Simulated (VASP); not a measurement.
# YTe (I4/mmm) in VASP: further runs, part 2 of 3

VASP 6.6.1. Earlier steps stand in the parts before.

## 3. Electric field gradients, PBEsol (equal xx and yy strain of +1 %)

File INCAR:

```
SYSTEM = YTe
ALGO = Normal
EDIFF = 1E-8
ENCUT = 520
GGA = PS
ISIF = 2
ISMEAR = -1
LASPH = .True.
LCHARG = .False.
LEFG = .True.
LREAL = .False.
LWAVE = .False.
NBANDS = 16
NELM = 80
PREC = Accurate
SIGMA = 0.05
```

File KPOINTS:

```
k-points
0
Gamma
  12 12 12
  0 0 0
```

File POSCAR:

```
YTe
1.0
    0.0000000000      3.0779750000      3.0475000000
    3.0779750000      0.0000000000      3.0475000000
    3.0779750000      3.0779750000      0.0000000000
Y Te
1 1
Direct
    0.0000000000      0.0000000000      0.0000000000
    0.5000000000      0.5000000000      0.5000000000
```

Potentials or basis: VASP PAW PBE potentials, release 64 (Y_sv, Te).

Run with:

```console
$ cat potpaw_PBE.64/Y_sv/POTCAR potpaw_PBE.64/Te/POTCAR > POTCAR
$ mpirun -np 1 vasp_std > vasp.out
```

OUTCAR:

```text
SYSTEM = YTe
   EDIFF = 1E-8
   ENCUT = 520
   GGA = PS
   ISIF = 2
   ISMEAR = -1
   LASPH = .True.
   LREAL = .False.
   NELM = 80
   PREC = Accurate

 ion  position               nearest neighbor table
   1  0.000  0.000  0.000-   2 3.05   2 3.05   2 3.08   2 3.08   2 3.08   2 3.08
   2  0.500  0.500  0.500-   1 3.05   1 3.05   1 3.08   1 3.08   1 3.08   1 3.08

  LATTYP: Found a body centered tetragonal cell.
 ALAT       =     4.3529139896
 C/A-ratio  =     1.4002114479

  Lattice vectors:

 A1 = (   0.0000000000,  -3.0779750000,  -3.0475000000)
 A2 = (   0.0000000000,   3.0779750000,  -3.0475000000)
 A3 = (   3.0779750000,   0.0000000000,   3.0475000000)

Analysis of symmetry for initial positions (statically):
=====================================================================
 Subroutine PRICEL returns:
 Original cell was already a primitive cell.

 Routine SETGRP: Setting up the symmetry group for a
 body centered tetragonal supercell.

 Subroutine GETGRP returns: Found 16 space group operations
 (whereof 16 operations were pure point group operations)
 out of a pool of 16 trial point group operations.

The static configuration has the point symmetry D_4h.

Analysis of symmetry for dynamics (positions and initial velocities):
=====================================================================
 Subroutine PRICEL returns:
 Original cell was already a primitive cell.

 Routine SETGRP: Setting up the symmetry group for a
 body centered tetragonal supercell.

 Subroutine GETGRP returns: Found 16 space group operations
 (whereof 16 operations were pure point group operations)
 out of a pool of 16 trial point group operations.

The dynamic configuration has the point symmetry D_4h.

 Subroutine INISYM returns: Found 16 space group operations
 (whereof 16 operations are pure point group operations),
 and found     1 'primitive' translations

----------------------------------------------------------------------------------------

                                     Primitive cell

  volume of cell :      57.7436

  direct lattice vectors                    reciprocal lattice vectors
     0.000000000  3.077975000  3.047500000    -0.162444464  0.162444464  0.164068909
     3.077975000  0.000000000  3.047500000     0.162444464 -0.162444464  0.164068909
     3.077975000  3.077975000  0.000000000     0.162444464  0.162444464 -0.164068909

  length of vectors
     4.331418515  4.331418515  4.352913990     0.282303055  0.282303055  0.282303055

  position of ions in fractional coordinates (direct lattice)
     0.000000000  0.000000000  0.000000000
     0.500000000  0.500000000  0.500000000

  ion indices of the primitive-cell ions
   primitive index   ion index
                 1           1
                 2           2

----------------------------------------------------------------------------------------

 KPOINTS: k-points

[... 67 lines left out ...]
   EDIFF  = 0.1E-07   stopping-criterion for ELM
   LREAL  =      F    real-space projection
   EDIFFG = 0.1E-06   stopping-criterion for IOM
   NSW    =      0    number of steps for IOM
   IBRION =     -1    ionic relax: 0-MD 1-quasi-New 2-CG
   NFREE  =      0    steps in history (QN), initial steepest desc. (CG)
   ISIF   =      2    stress and relaxation
   ISYM   =      2    0-nonsym 1-usesym 2-fastsym
   POTIM  = 0.5000    time-step for ionic-motion
   TEBEG  =    0.0;   TEEND  =   0.0 temperature during run
   PSTRESS=    0.0 pullay stress
   NELECT =      17.0000    total number of electrons
   NUPDOWN=      -1.0000    fix difference up-down
   EMIN   =  10.00;   EMAX   =-10.00  energy-range for DOS
   EFERMI =   0.00;   METHOD = LEGACY
   ISMEAR =    -1;   SIGMA  =   0.05  broadening in eV -4-tet -1-fermi 0-gaus
   EFERMI_NEDOS =   21; number of points for ismear=-14 and -15
   IALGO  =     38    algorithm
   IMIX   =      4    mixing-type and parameters
     AMIX     =   0.40;   BMIX     =  1.00
     AMIX_MAG =   1.60;   BMIX_MAG =  1.00
  volume/ion in A,a.u.               =      28.87       194.84
  Fermi-wavevector in a.u.,A,eV,Ry     =   1.089072  2.058047 16.137562  1.186077
  Thomas-Fermi vector in A             =   2.225267
   LORBIT       =      0    0 simple, 1 ext, 2 COOP (PROOUT), +10 PAW based schemes
   GGA     = PS    functional components
   LHFCALC =     F    Hartree Fock is set to
   AEXX    =    0.0000 exact exchange contribution
   IVDW    =     0    specifies the selected vdW correction
   LEPSILON=     F    determine dielectric tensor
   LRPA    =     F    only Hartree local field effects (RPA)
 non-spin polarized calculation
  energy-cutoff  :      520.00
  volume of cell :       57.74
 maximum number of plane-waves:      1580
   NGX = 17   NGY = 17   NGZ = 17

 number of electron      17.0000000 magnetization

 Free energy of the ion-electron system (eV)
  ---------------------------------------------------
  ext. energy  EPLUGINS =         0.00000000
  ---------------------------------------------------
  free energy    TOTEN  =       -13.08815625 eV

  energy without entropy =      -13.08096666  energy(sigma->0) =      -13.08456146

 E-fermi :   6.7238     XC(G=0):  -9.9550

 val. band max:        6.6635336246   @ k =   0.5000   0.0833   0.2500
 cond. band min:       6.7241272362   @ k =   0.1667   0.0000   0.0000
 fundamental gap:      0.0605936116
 Fermi energy:         6.7238090016

 k-point     1 :       0.0000    0.0000    0.0000
  band No.  band energies     occupation
      1     -37.0295      2.00000
      2     -17.0402      2.00000
      3     -17.0400      2.00000
      4     -17.0400      2.00000
      5      -6.4797      2.00000
      6       4.5011      2.00000
[... 433 lines left out ...]
      3     -17.0676      2.00000
      4     -17.0518      2.00000
      5      -5.4331      2.00000
      6       0.7673      2.00000
[... 8 lines left out ...]
     15      12.7380      0.00000
     16      12.9860      0.00000

 [... further k-points ...]
[... 5 lines left out ...]
  --------------------------------------------------------------------------------------
  -------------------------------------------------------------------------------------
  Total       -0.8003181     -0.8003181     -0.2506830      0.0000000      0.0000000      0.0000000
  in kB      -22.2059477    -22.2059477     -6.9555519      0.0000000      0.0000000      0.0000000
  external PRESSURE =     -17.1224824 kB  Pullay stress =       0.0000000 kB

 VOLUME and BASIS-vectors are now :
 -----------------------------------------------------------------------------
  energy-cutoff  :      520.00
  volume of cell :       57.74
      direct lattice vectors                 reciprocal lattice vectors
     0.000000000  3.077975000  3.047500000    -0.162444464  0.162444464  0.164068909
     3.077975000  0.000000000  3.047500000     0.162444464 -0.162444464  0.164068909
     3.077975000  3.077975000  0.000000000     0.162444464  0.162444464 -0.164068909

 POSITION                                       TOTAL-FORCE (eV/Angst)
 -----------------------------------------------------------------------------------
      0.00000      0.00000      0.00000        -0.000000      0.000000      0.000000
      3.07797      3.07797      3.04750         0.000000     -0.000000     -0.000000
 -----------------------------------------------------------------------------------
    total drift:                                0.000000     -0.000000     -0.000000

  FREE ENERGIE OF THE ION-ELECTRON SYSTEM (eV)
  ---------------------------------------------------
  free  energy   TOTEN  =       -13.0881562549 eV

  energy  without entropy=      -13.0809666586  energy(sigma->0) =      -13.08456146

 Electric field gradients (V/A^2)
---------------------------------------------------------------------
 ion       V_xx      V_yy      V_zz      V_xy      V_xz      V_yz
---------------------------------------------------------------------
   1       3.868     3.868    -7.736     0.000     0.000     0.000
   2       7.168     7.168   -14.336     0.000     0.000     0.000
---------------------------------------------------------------------

 Electric field gradients after diagonalization (V/A^2)
 (convention: |V_zz| > |V_xx| > |V_yy|)
----------------------------------------------------------------------
 ion       V_xx      V_yy      V_zz     asymmetry (V_yy - V_xx)/ V_zz
----------------------------------------------------------------------
   1       3.868     3.868    -7.736       0.000
   2       7.168     7.168   -14.336       0.000
----------------------------------------------------------------------

           NMR quadrupolar parameters

 Cq : quadrupolar parameter    Cq=e*Q*V_zz/h
 eta: asymmetry parameters     (V_yy - V_xx)/ V_zz
 Q  : nuclear electric quadrupole moment in mb (millibarn)
----------------------------------------------------------------------
 ion       Cq(MHz)       eta       Q (mb)
----------------------------------------------------------------------
   1      -0.019       0.000       1.000
   2      -0.035       0.000       1.000
----------------------------------------------------------------------
```

OSZICAR:

```text
N       E                     dE             d eps       ncg     rms          rms(c)
DAV:   1     0.557042425905E+02    0.55704E+02   -0.75454E+03  5216   0.938E+02
DAV:   2    -0.104618532338E+02   -0.66166E+02   -0.62854E+02  7072   0.192E+02
DAV:   3    -0.135083115631E+02   -0.30465E+01   -0.30252E+01  7136   0.313E+01
DAV:   4    -0.136127654934E+02   -0.10445E+00   -0.10441E+00  7032   0.562E+00
DAV:   5    -0.136146843048E+02   -0.19188E-02   -0.19187E-02  7064   0.683E-01    0.221E+01
DAV:   6    -0.131559355604E+02    0.45875E+00   -0.59856E-01  6056   0.431E+00    0.159E+01
DAV:   7    -0.131078120086E+02    0.48124E-01   -0.46146E-01  7048   0.377E+00    0.316E+00
DAV:   8    -0.130888919386E+02    0.18920E-01   -0.11806E-01  5720   0.204E+00    0.337E-01
DAV:   9    -0.130883473123E+02    0.54463E-03   -0.56430E-03  6176   0.497E-01    0.242E-01
DAV:  10    -0.130881637631E+02    0.18355E-03   -0.59593E-04  6776   0.137E-01    0.177E-01
DAV:  11    -0.130881561551E+02    0.76079E-05   -0.76533E-05  6056   0.667E-02    0.540E-02
DAV:  12    -0.130881565821E+02   -0.42698E-06   -0.84544E-06  6896   0.195E-02    0.463E-02
DAV:  13    -0.130881567596E+02   -0.17745E-06   -0.78332E-06  8552   0.168E-02    0.159E-02
DAV:  14    -0.130881565475E+02    0.21212E-06   -0.60533E-07  6488   0.528E-03    0.767E-03
DAV:  15    -0.130881562579E+02    0.28960E-06   -0.27943E-07  8200   0.291E-03    0.103E-03
DAV:  16    -0.130881562549E+02    0.29572E-08   -0.64370E-09  4296   0.504E-04
   1 F= -.13088156E+02 E0= -.13084561E+02  d E =-.718960E-02
```

stdout:

```text
POSCAR found type information on POSCAR Y Te
 POSCAR found :  2 types and       2 ions
 scaLAPACK will be used
 -----------------------------------------------------------------------------
|                                                                             |
|                                                                             |
|     You enforced a specific xc type in the INCAR file but a different       |
|     I HOPE YOU KNOW WHAT YOU ARE DOING!                                     |
|                                                                             |
 -----------------------------------------------------------------------------

 LDA part: xc-table for (Slater+PW92), standard interpolation
 POSCAR, INCAR and KPOINTS ok, starting setup
 FFT: planning ... GRIDC
 FFT: planning ... GRID_SOFT
 FFT: planning ... GRID
 WAVECAR not read
 entering main loop
ion   1

ion   2
```

Wall time 70 s (1 thread of Intel Xeon Platinum 8559C (Emerald Rapids), shared host); peak memory 0.31 GiB.

What came out:

```
Free energy                             : -13.0882 eV
Pressure                                : -1.7 GPa
Band gap on the k mesh                  : zero (an odd number of electrons rules out a gap without spin polarisation)
Largest electric field gradient by atom : Y -7.7; Te -14.3 V/Å²
```

Levels at points of the mesh, in eV from the Fermi level:
| k point | band 7 | band 8 | band 9 | band 10 | band 11 | band 12 |
| --- | --- | --- | --- | --- | --- | --- |
| (0.00, 0.00, 0.00) | -2.22 | -2.21 | -0.30 | -0.30 | -0.22 | 0.30 |
| (0.50, 0.00, 0.00) | -4.13 | -4.13 | 1.51 | 1.71 | 1.74 | 1.85 |
| (0.50, 0.50, 0.00) | -3.37 | -3.37 | -1.90 | 1.23 | 1.34 | 2.48 |
| (0.50, 0.00, 0.50) | -3.33 | -3.32 | -1.90 | 1.20 | 1.37 | 2.46 |

Electric field gradients, principal values (V/Å²):
| atom | least | middle | greatest (by size) |
| --- | --- | --- | --- |
| 1 Y | 3.868 | 3.868 | -7.736 |
| 2 Te | 7.168 | 7.168 | -14.336 |

Caveat: the cell differs from its parent crystal (equal xx and yy strain of +1 %); without QUAD_EFG the Cq values of the log hold for a quadrupole moment of 1 mb, not for the nuclei; the PAW data sets were made with another functional, which shifts forces and pressure a little; spin-orbit coupling is left out, which moves the levels of the heavy elements.

(Part 2 of 3 ends here.)

The gap in the log of VASP goes by the Fermi energy; the results here count the filled bands.